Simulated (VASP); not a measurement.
# H15Br4N4 (a cell with a defect) in VASP: further runs

The runs below take H15Br4N4 (a cell with a defect) through single point, with PBE+D3(BJ).

Program: VASP 6.6.1. These are calculated values, not measurements. Logs are shortened: lines on timing, memory, paths and dates and some standing lists are left out, and cuts for length are marked.

### 1 The structure

The cell holds a defect, 23 atoms: a = 7.067 Å, b = 7.067 Å, c = 7.067 Å, α = 109.47°, β = 109.47°, γ = 109.47°.

### 2 Single point, PBE+D3(BJ)

INCAR reads:

```
  PREC = Accurate
  ENCUT = 520
  EDIFF = 1E-6
  ISMEAR = -1
  SIGMA = 0.05
  LREAL = Auto
  LASPH = True
  NELM = 100
  ALGO = Fast
  ISIF = 2
  LWAVE = False
  LCHARG = False
  GGA = PE
  IVDW = 12
  NBANDS = 48
```

KPOINTS reads:

```
regular mesh
0
Gamma
  2 2 2
```

POSCAR reads:

```
H15Br4N4
1.0
   -4.0800000000      4.0800000000      4.0800000000
    4.0800000000     -4.0800000000      4.0800000000
    4.0800000000      4.0800000000     -4.0800000000
H Br N
15 4 4
Direct
    0.0475980392      0.0025367647      0.1503799020
    1.0592647059      0.6689828431      0.5453063725
    0.5166911765      0.8931617647      0.6164215686
    0.3269485294      0.4897426471      0.0476225490
    0.2669240196     -0.2669730392      0.3091666667
   -0.0729534314      0.0424264706      0.9002573529
    0.0139950980      0.3965073529      0.3565808824
    0.4503186275      0.0465318627      0.5139338235
    0.3092892157      0.3246078431     -0.1869607843
    0.1523161765      0.5243137255      0.6701102941
    0.2117401961      1.1514705882      0.0771813725
   -0.1561764706      0.4063480392      0.4798039216
    1.0293014706     -0.1345465686     -0.0707352941
    0.5417769608     -0.1135906863      0.3666421569
    0.5575980392      0.5711519608     -0.0127450980
    0.6169362745      0.5248406863      0.5542279412
   -0.1018504902     -0.0910661765      0.4354411765
   -0.0826593137      0.4912254902      0.0404044118
    0.5212254902      0.0616421569     -0.0211764706
    0.0586887255      0.0167401961      0.0109436275
    0.3750612745      0.5009558824     -0.0925122549
    0.4534926471     -0.1007475490      0.4592156863
    0.0231617647      0.5004534314      0.5133946078
```

Potentials or basis: VASP PAW PBE potentials, release 64 (H, Br, N).

On the command line:

```console
$ cat potpaw_PBE.64/H/POTCAR potpaw_PBE.64/Br/POTCAR potpaw_PBE.64/N/POTCAR > POTCAR
$ mpirun -np 1 vasp_std > vasp.out
```

OUTCAR:

```text
PREC = Accurate
   ENCUT = 520
   EDIFF = 1E-6
   ISMEAR = -1
   LREAL = Auto
   LASPH = True
   NELM = 100
   ISIF = 2
   GGA = PE
   IVDW = 12
 IVDW          = 12

 ion  position               nearest neighbor table
   1  0.048  0.003  0.150-  20 1.05
   2  0.059  0.669  0.545-  23 1.06
   3  0.517  0.893  0.616-  22 1.07
   4  0.327  0.490  0.048-  21 1.17
   5  0.267  0.733  0.309-  22 1.20
   6  0.927  0.042  0.900-  20 1.11
   7  0.014  0.397  0.357-  23 1.07
   8  0.450  0.047  0.514-  22 0.99
   9  0.309  0.325  0.813-  21 1.03
  10  0.152  0.524  0.670-  23 1.09
  11  0.212  0.151  0.077-  20 0.99
  12  0.844  0.406  0.480-  23 1.11
  13  0.029  0.865  0.929-  20 0.94
  14  0.542  0.886  0.367-  22 1.05
  15  0.558  0.571  0.987-  21 1.06
  16  0.617  0.525  0.554-
  17  0.898  0.909  0.435-
  18  0.917  0.491  0.040-
  19  0.521  0.062  0.979-
  20  0.059  0.017  0.011-  13 0.94  11 0.99   1 1.05   6 1.11
  21  0.375  0.501  0.907-   9 1.03  15 1.06   4 1.17
  22  0.453  0.899  0.459-   8 0.99  14 1.05   3 1.07   5 1.20
  23  0.023  0.500  0.513-   2 1.06   7 1.07  10 1.09  12 1.11

  LATTYP: Found a body centered cubic cell.
 ALAT       =     8.1600000000

  Lattice vectors:

 A1 = (  -4.0800000000,   4.0800000000,   4.0800000000)
 A2 = (   4.0800000000,  -4.0800000000,   4.0800000000)
 A3 = (   4.0800000000,   4.0800000000,  -4.0800000000)

Analysis of symmetry for initial positions (statically):
=====================================================================
 Subroutine PRICEL returns:
 Original cell was already a primitive cell.

 Routine SETGRP: Setting up the symmetry group for a
 body centered cubic supercell.

 Subroutine GETGRP returns: Found  1 space group operations
 (whereof  1 operations were pure point group operations)
 out of a pool of 48 trial point group operations.

The static configuration has the point symmetry C_1 .

Analysis of symmetry for dynamics (positions and initial velocities):
=====================================================================
 Subroutine PRICEL returns:
 Original cell was already a primitive cell.

 Routine SETGRP: Setting up the symmetry group for a
 body centered cubic supercell.

 Subroutine GETGRP returns: Found  1 space group operations
 (whereof  1 operations were pure point group operations)
 out of a pool of 48 trial point group operations.

The dynamic configuration has the point symmetry C_1 .

[... 128 lines left out ...]
   NFREE  =      0    steps in history (QN), initial steepest desc. (CG)
   ISIF   =      2    stress and relaxation
   ISYM   =      2    0-nonsym 1-usesym 2-fastsym
   POTIM  = 0.5000    time-step for ionic-motion
   TEBEG  =    0.0;   TEEND  =   0.0 temperature during run
   PSTRESS=    0.0 pullay stress
   NELECT =      63.0000    total number of electrons
   NUPDOWN=      -1.0000    fix difference up-down
   EMIN   =  10.00;   EMAX   =-10.00  energy-range for DOS
   EFERMI =   0.00;   METHOD = LEGACY
   ISMEAR =    -1;   SIGMA  =   0.05  broadening in eV -4-tet -1-fermi 0-gaus
   EFERMI_NEDOS =   21; number of points for ismear=-14 and -15
   IALGO  =     68    algorithm
   IMIX   =      4    mixing-type and parameters
     AMIX     =   0.40;   BMIX     =  1.00
     AMIX_MAG =   1.60;   BMIX_MAG =  1.00
  volume/ion in A,a.u.               =      11.81        79.71
  Fermi-wavevector in a.u.,A,eV,Ry     =   1.005792  1.900671 13.763893  1.011618
  Thomas-Fermi vector in A             =   2.138494
   LORBIT       =      0    0 simple, 1 ext, 2 COOP (PROOUT), +10 PAW based schemes
   GGA     = PE    functional components
   LHFCALC =     F    Hartree Fock is set to
   AEXX    =    0.0000 exact exchange contribution
   IVDW    =    12    specifies the selected vdW correction
   LEPSILON=     F    determine dielectric tensor
   LRPA    =     F    only Hartree local field effects (RPA)
 non-spin polarized calculation
 RMM-DIIS sequential band-by-band and
  energy-cutoff  :      520.00
  volume of cell :      271.67
 maximum number of plane-waves:      7395
 NGX is ok and might be reduce to    54
   NGX = 27   NGY = 27   NGZ = 27

 number of electron      62.9999999 magnetization

 Free energy of the ion-electron system (eV)
  ---------------------------------------------------
  ext. energy  EPLUGINS =         0.00000000
  ---------------------------------------------------
  free energy    TOTEN  =       -97.96334293 eV

  energy without entropy =      -97.86650378  energy(sigma->0) =      -97.91492336

 E-fermi :  -0.4602     XC(G=0):  -7.8909

 val. band max:       -0.4681785824   @ k =   0.5000   0.5000   0.5000
 cond. band min:      -0.4284410408   @ k =   0.0000   0.0000   0.5000
 fundamental gap:      0.0397375416
 Fermi energy:        -0.4601690301

 k-point     1 :       0.0000    0.0000    0.0000
  band No.  band energies     occupation
      1     -20.1209      2.00000
      2     -18.5926      2.00000
      3     -18.1550      2.00000
      4     -15.6982      2.00000
      5     -13.8957      2.00000
      6     -13.5012      2.00000
[... 357 lines left out ...]
     42       7.1293      0.00000
     43       7.1881      0.00000
 [bands above 43 left out]

------------------------ aborting loop because EDIFF is reached ----------------------------------------

 Edisp (eV)   -1.78921

 E8    (eV) :    -0.5301

  FORCE on cell =-STRESS in cart. coord.  units (eV):
  Direction    XX          YY          ZZ          XY          YZ          ZX
  --------------------------------------------------------------------------------------
  -------------------------------------------------------------------------------------
  Total       2.48606    -6.70402    -2.63853    -4.54092     0.08978     1.30252
  in kB      14.66162   -39.53715   -15.56080   -26.78021     0.52949     7.68163
  external pressure =      -13.48 kB  Pullay stress =        0.00 kB

 VOLUME and BASIS-vectors are now :
 -----------------------------------------------------------------------------
  energy-cutoff  :      520.00
  volume of cell :      271.67
      direct lattice vectors                 reciprocal lattice vectors
    -4.080000000  4.080000000  4.080000000     0.000000000  0.122549020  0.122549020
     4.080000000 -4.080000000  4.080000000     0.122549020  0.000000000  0.122549020
     4.080000000  4.080000000 -4.080000000     0.122549020  0.122549020  0.000000000

 POSITION                                       TOTAL-FORCE (eV/Angst)
 -----------------------------------------------------------------------------------
      0.42970      0.79740     -0.40900         0.921557     -0.908131      0.018988
      4.71250     -0.26280      0.74640        -0.867800     -0.191061     -0.542646
      4.05100      0.97900      3.23720        -0.985755     -0.842626      0.354212
      0.85850     -0.46990      3.13780        -1.759967     -1.202099      2.839234
      3.16310     -0.64030      2.81840         1.774551      1.195149      1.336821
      0.06380      7.28230      0.28240        -0.105634      2.431291     -0.499329
[... 15 lines left out ...]
      3.69230      0.05490      3.64560        -2.232476     -0.489509     -2.692579
      4.04200      0.14730      0.04170        -0.376462      0.426166     -1.198972
 -----------------------------------------------------------------------------------
    total drift:                                0.010435     -0.004875     -0.007932

  FREE ENERGIE OF THE ION-ELECTRON SYSTEM (eV)
  ---------------------------------------------------
  free  energy   TOTEN  =       -99.7525573501 eV

  energy  without entropy=      -99.6557182055  energy(sigma->0) =      -99.70413778
```

stdout:

```text
POSCAR found type information on POSCAR H BrN
 POSCAR found :  3 types and      23 ions
 scaLAPACK will be used
 LDA part: xc-table for (Slater+PW92), standard interpolation
 POSCAR, INCAR and KPOINTS ok, starting setup
 FFT: planning ... GRIDC
 FFT: planning ... GRID_SOFT
 FFT: planning ... GRID
 WAVECAR not read
 entering main loop
```

Wall time 2.5 min (1 thread of Intel Xeon Platinum 8488C (Sapphire Rapids), shared host); peak memory 0.41 GiB.

Results:

```
Free energy                : -99.7526 eV
Pressure                   : -1.3 GPa
Largest force              : 5.796 eV/Å
Band gap on the k mesh     : none (metal or under the smearing width)
Dispersion energy per atom : -0.078 eV
```

Forces in eV/Å, atoms in the order of the input:
```
H    0.922 -0.908  0.019
H   -0.868 -0.191 -0.543
H   -0.986 -0.843  0.354
H   -1.760 -1.202  2.839
H    1.775  1.195  1.337
H   -0.106  2.431 -0.499
H    1.699  0.487  0.264
H    0.978 -1.166  0.761
H   -0.315 -0.252  0.398
H   -0.671 -0.728 -0.203
H   -0.433  1.000  1.816
H    0.121  0.931  1.867
H   -5.044  0.472 -1.023
H    0.772  0.827  0.190
H    0.375 -0.925 -0.911
Br   0.126 -0.535 -0.737
Br   0.207  0.158  0.658
Br  -0.620  0.205  0.537
Br  -0.190  0.178 -0.247
N    4.968 -2.934 -0.551
N    1.658  1.863 -2.434
N   -2.232 -0.490 -2.693
N   -0.376  0.426 -1.199
```

Caveat: the k mesh is coarse (spacing up to 0.54 Å⁻¹), so the values aren't converged; an odd number of electrons without spin polarisation forces a metal; a magnetic or distorted state may lie lower.

### 3 Single point, PBE+D3(BJ)

INCAR reads:

```
SYSTEM = H15Br4N4
PREC = Accurate ; ENCUT = 520
EDIFF = 1E-6 ; ISMEAR = -1
SIGMA = 0.05 ; LREAL = Auto
LASPH = .True. ; NELM = 100
ALGO = Fast ; ISIF = 2
LWAVE = .False. ; LCHARG = .False.
GGA = PE ; IVDW = 12
NBANDS = 48
```

KPOINTS reads:

```
Automatic mesh
0
Gamma
  2 2 2
  0 0 0
```

POSCAR reads:

```
H15Br4N4
1.0
   -4.0800000000      4.0800000000      4.0800000000
    4.0800000000     -4.0800000000      4.0800000000
    4.0800000000      4.0800000000     -4.0800000000
H Br N
15 4 4
Direct
    0.2067401961      0.0126715686     -0.0310294118
    1.0459803922      0.6494607843      0.6260539216
    0.4555882353      0.8362867647      0.5048161765
    0.5019852941      0.5279656863      0.1139460784
    0.2212622549     -0.3268504902      0.2246323529
    0.0749142157      0.1644607843      1.0678308824
    0.2063357843      0.5699264706      0.5626348039
    0.3749877451     -0.0234926471      0.3958578431
    0.2649387255      0.2733333333     -0.1616544118
    0.0907843137      0.4446936275      0.6758210784
   -0.0528186275      0.9407352941     -0.1775000000
   -0.0718995098      0.3526838235      0.4094852941
    1.0080269608     -0.0752818627      0.0816911765
    0.5209068627     -0.1634191176      0.3011151961
    0.4436887255      0.5097794118     -0.1223651961
    0.5874142157      0.5027450980      0.5402573529
   -0.1367401961     -0.1211151961      0.4224142157
   -0.0980882353      0.5001225490      0.0590931373
    0.5843382353      0.0736029412     -0.0021568627
    0.0567647059      0.0073774510     -0.0177205882
    0.3514583333      0.4491911765     -0.0505269608
    0.3902573529     -0.1758455882      0.3489460784
    0.0595465686      0.4993750000      0.5671078431
```

Potentials or basis: VASP PAW PBE potentials, release 64 (H, Br, N).

On the command line:

```console
$ cat potpaw_PBE.64/H/POTCAR potpaw_PBE.64/Br/POTCAR potpaw_PBE.64/N/POTCAR > POTCAR
$ mpirun -np 1 vasp_std > vasp.out
```

Wall time 2.4 min (1 thread of Intel Xeon Platinum 8488C (Sapphire Rapids), shared host); peak memory 0.41 GiB.

It converged, with:

| Item | Value |
| --- | --- |
| Free energy | -99.6003 eV |
| Pressure | 1.9 GPa |
| Largest force | 5.024 eV/Å |
| Band gap on the k mesh | none (metal or under the smearing width) |
| Dispersion energy per atom | -0.078 eV |

Forces on the atoms (eV/Å):
```
H    1.439  0.250 -0.613
H   -0.771 -0.398 -1.394
H    0.011  1.268 -0.671
H   -0.930 -0.824 -1.523
H    0.090  0.450  0.499
H    0.597 -0.048  1.065
H   -1.200  0.632  0.703
H   -1.406  0.245 -0.021
H    0.309  0.905  0.000
H    1.102  3.008 -1.772
H   -1.747 -3.513 -1.420
H    0.485 -0.821  0.312
H   -1.402 -1.344  1.666
H    0.774 -0.379 -0.583
H   -0.277 -0.493  0.351
Br   0.095 -0.296 -0.785
Br   0.399  0.406  1.057
Br  -0.620 -0.791 -0.441
Br  -0.354 -0.079 -0.877
N    1.402  4.776 -0.680
N    0.411  0.202  1.271
N    1.356 -0.808  1.911
N    0.238 -2.346  1.948
```

Stress tensor (GPa, compression positive):
```
-0.08  0.87  0.11
 0.87  4.04 -0.16
 0.11 -0.16  1.67
```

Levels at points of the mesh, in eV from the Fermi level:
```
           k point  band 29  band 30  band 31  band 32  band 33  band 34  band 35  band 36
(0.00, 0.00, 0.00)    -0.50    -0.16    -0.13    -0.06     3.03     4.85     4.90     5.50
(0.50, 0.00, 0.00)    -0.63    -0.24    -0.19     0.01     4.55     5.01     5.25     6.04
(0.00, 0.50, 0.00)    -0.69    -0.37    -0.21    -0.09     4.39     4.91     5.13     5.65
(0.00, 0.00, 0.50)    -0.77    -0.32    -0.09    -0.06     4.32     4.48     5.45     5.67
(0.50, 0.00, 0.50)    -0.75    -0.41    -0.17    -0.03     4.47     4.73     5.61     5.92
(0.50, 0.50, 0.00)    -0.71    -0.35    -0.20     0.08     4.38     4.80     5.34     5.62
(0.00, 0.50, 0.50)    -0.62    -0.41    -0.22    -0.01     4.00     4.78     5.07     5.42
(0.50, 0.50, 0.50)    -0.69    -0.36    -0.15     0.07     4.80     5.08     5.48     5.73
```

Caveat: the k mesh is coarse (spacing up to 0.54 Å⁻¹), so the values aren't converged; an odd number of electrons without spin polarisation forces a metal; a magnetic or distorted state may lie lower.

### 4 Single point, PBE+D3(BJ)

INCAR reads:

```
SYSTEM = H15Br4N4
PREC = Accurate
ENCUT = 520
EDIFF = 1E-7
ISMEAR = -1
SIGMA = 0.05
LREAL = Auto
LASPH = .True.
NELM = 100
ALGO = Fast
ISIF = 2
LWAVE = .False.
LCHARG = .False.
GGA = PE
IVDW = 12
NBANDS = 48
```

KPOINTS reads:

```
regular mesh
0
Gamma
  2 2 2
  0 0 0
```

POSCAR reads:

```
H15Br4N4
1.0
   -4.0800000000      4.0800000000      4.0800000000
    4.0800000000     -4.0800000000      4.0800000000
    4.0800000000      4.0800000000     -4.0800000000
H Br N
15 4 4
Direct
    0.1134068627     -0.0235171569     -0.1193995098
    0.9312622549      0.4477573529      0.6190196078
    0.3220343137      0.8859681373      0.3472916667
    0.2729656863      0.2048897059     -0.1159926471
    0.2497303922     -0.3032230392      0.0771936275
   -0.0165931373      0.0966789216      0.9580514706
    0.1400735294      0.5834313725      0.5879901961
    0.4597058824     -0.0168382353      0.2205637255
    0.3253308824      0.2882352941     -0.2685171569
    0.2083333333      0.4631372549      0.7889215686
   -0.1265196078      0.8321936275     -0.1590073529
    0.0325000000      0.2887745098      0.5031127451
    1.0806862745     -0.0000490196      0.1175000000
    0.5546568627     -0.1712377451      0.3444240196
    0.5162990196      0.4615808824      0.0240563725
    0.5437500000      0.4585171569      0.5417279412
   -0.1312132353     -0.0888112745      0.4498774510
   -0.1245343137      0.4827818627      0.0643750000
    0.6370710784      0.0795588235      0.0196936275
    0.0260539216     -0.0201960784     -0.0314950980
    0.3329044118      0.3579166667     -0.0970465686
    0.3837377451     -0.1707230392      0.2358088235
    0.0813970588      0.4587377451      0.6396446078
```

On the command line:

```console
$ cat potpaw_PBE.64/H/POTCAR potpaw_PBE.64/Br/POTCAR potpaw_PBE.64/N/POTCAR > POTCAR
$ mpirun -np 1 vasp_std > vasp.out
```

Wall time 2.4 min (1 thread of Intel Xeon Platinum 8488C (Sapphire Rapids), shared host); peak memory 0.41 GiB.

The run converged. Its results:

- Free energy: -98.8607 eV
- Pressure: 2.5 GPa
- Largest force: 5.428 eV/Å
- Band gap on the k mesh: none (metal or under the smearing width)
- Dispersion energy per atom: -0.077 eV

Forces on the atoms (eV/Å):
```
H   -0.448  1.240  0.543
H    1.161 -0.638 -1.627
H   -0.998  0.096 -0.071
H   -0.413  1.440 -2.302
H   -0.347  0.386 -0.530
H    1.919 -1.248  0.781
H   -0.359  1.223 -1.095
H   -0.762  0.631 -1.325
H    2.016  1.150  0.154
H    0.429 -0.439 -0.476
H   -0.421 -0.206 -1.821
H    1.799 -0.176  0.475
H    2.181  4.272 -1.417
H   -0.196 -1.881 -0.415
H   -0.362 -1.066 -1.241
Br  -0.244 -0.214 -0.151
Br  -0.037  0.535  0.271
Br  -0.052  0.237  0.823
Br  -0.393 -0.147 -1.013
N   -3.235 -4.177  1.247
N   -1.221 -0.988  4.451
N    2.702  0.942  2.291
N   -2.720 -0.971  2.449
```

Stress tensor (GPa, compression positive):
```
 0.81 -1.31  0.00
-1.31  2.43 -0.89
 0.00 -0.89  4.21
```

Levels at points of the mesh, in eV from the Fermi level:
| k point | band 27 | band 28 | band 29 | band 30 | band 31 | band 32 | band 33 | band 34 | band 35 | band 36 |
| --- | --- | --- | --- | --- | --- | --- | --- | --- | --- | --- |
| (0.00, 0.00, 0.00) | -1.65 | -1.25 | -1.05 | -0.84 | -0.64 | 0.04 | 2.54 | 4.68 | 4.79 | 5.12 |
| (0.50, 0.00, 0.00) | -1.82 | -1.34 | -1.24 | -0.84 | -0.75 | -0.03 | 4.07 | 4.65 | 4.94 | 5.04 |
| (0.00, 0.50, 0.00) | -1.67 | -1.50 | -1.21 | -1.06 | -0.63 | -0.09 | 3.62 | 4.48 | 4.85 | 5.10 |
| (0.00, 0.00, 0.50) | -1.61 | -1.41 | -1.20 | -1.13 | -0.66 | 0.02 | 3.85 | 4.03 | 4.71 | 5.08 |
| (0.50, 0.00, 0.50) | -1.65 | -1.37 | -1.34 | -1.22 | -0.62 | -0.03 | 3.90 | 4.41 | 4.84 | 5.37 |
| (0.50, 0.50, 0.00) | -1.71 | -1.51 | -1.28 | -1.08 | -0.70 | 0.07 | 3.95 | 4.30 | 4.80 | 4.96 |
| (0.00, 0.50, 0.50) | -1.68 | -1.24 | -1.20 | -1.07 | -0.76 | -0.05 | 3.74 | 3.93 | 4.88 | 5.14 |
| (0.50, 0.50, 0.50) | -1.80 | -1.30 | -1.12 | -1.04 | -0.69 | 0.08 | 4.14 | 4.28 | 4.96 | 5.31 |

Caveat: the k mesh is coarse (spacing up to 0.54 Å⁻¹), so the values aren't converged; an odd number of electrons without spin polarisation forces a metal; a magnetic or distorted state may lie lower.
